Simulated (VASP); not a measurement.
Write the native input for VASP 6.6.1 that does the following.

- Task: relaxation of cell and atoms
- Functional: r2SCAN
- Potentials or basis: VASP PAW PBE potentials, release 64 (Au, F, Li_sv)
- Cutoff: 600 eV
- k mesh: 7 × 7 × 7
- Occupations: gaussian, width 0.05 eV
- Spin: no spin polarisation
- Further INCAR settings: ALGO = Normal; EDIFF = 1e-07; IBRION = 2; EDIFFG = -0.01; NSW = 60; ISIF = 3

The structure of LiAuF6 lies in POSCAR:

```
LiAuF6
1.0
    2.4689904051      1.4254722750      4.5196389735
   -2.4689904051      1.4254722750      4.5196389735
    0.0000000000     -2.8509445500      4.5196389735
Au F Li
1 6 1
Direct
    0.0000000000      0.0000000000      0.0000000000
    0.6094916700      0.9023546300      0.2415086400
    0.9023546300      0.2415086400      0.6094916700
    0.2415086400      0.6094916700      0.9023546300
    0.3905083300      0.0976453700      0.7584913600
    0.0976453700      0.7584913600      0.3905083300
    0.7584913600      0.3905083300      0.0976453700
    0.5000000000      0.5000000000      0.5000000000
```

The cell comes from a database or a generator and needn't be the stable form of this composition.

One way to write it, as run:

INCAR

```
PREC = Accurate ; ENCUT = 600
EDIFF = 1E-7 ; ISMEAR = 0
SIGMA = 0.05 ; LREAL = False
LASPH = True ; NELM = 100
ALGO = Normal ; ISIF = 3
LWAVE = False ; LCHARG = False
METAGGA = R2SCAN ; LMIXTAU = True
IBRION = 2 ; NSW = 60
EDIFFG = -0.01
```

KPOINTS

```
regular mesh
0
Gamma
  7 7 7
```

Potentials or basis: VASP PAW PBE potentials, release 64 (Au, F, Li_sv).

The run is started by

```console
$ cat potpaw_PBE.64/Au/POTCAR potpaw_PBE.64/F/POTCAR potpaw_PBE.64/Li_sv/POTCAR > POTCAR
$ mpirun -np 1 vasp_std > vasp.out
```

Results of the run:

```json
{"Energy gained by relaxing": "0.1 meV/atom", "Ionic steps": "6", "Pressure after relaxing": "-0.1 GPa", "Largest force after relaxing": "0.006 eV/Å", "Band gap on the k mesh": "2.47 eV, indirect (least direct gap 2.49 eV)"}
```

Caveat: the cutoff is under 1.25 times the usual one of these potentials, so pressure, stress and relaxed cells hold a basis-set (Pulay) error; the PAW data sets were made with another functional, which shifts forces and pressure a little; spin-orbit coupling is left out, which moves the levels of the heavy elements; an odd mesh through Γ misses points on the zone boundary, where band edges often lie.

Wall time 50 min on 1 thread of Intel(R) Xeon(R) 6975P-C (Granite Rapids), on a shared host, peak memory 0.51 GiB.
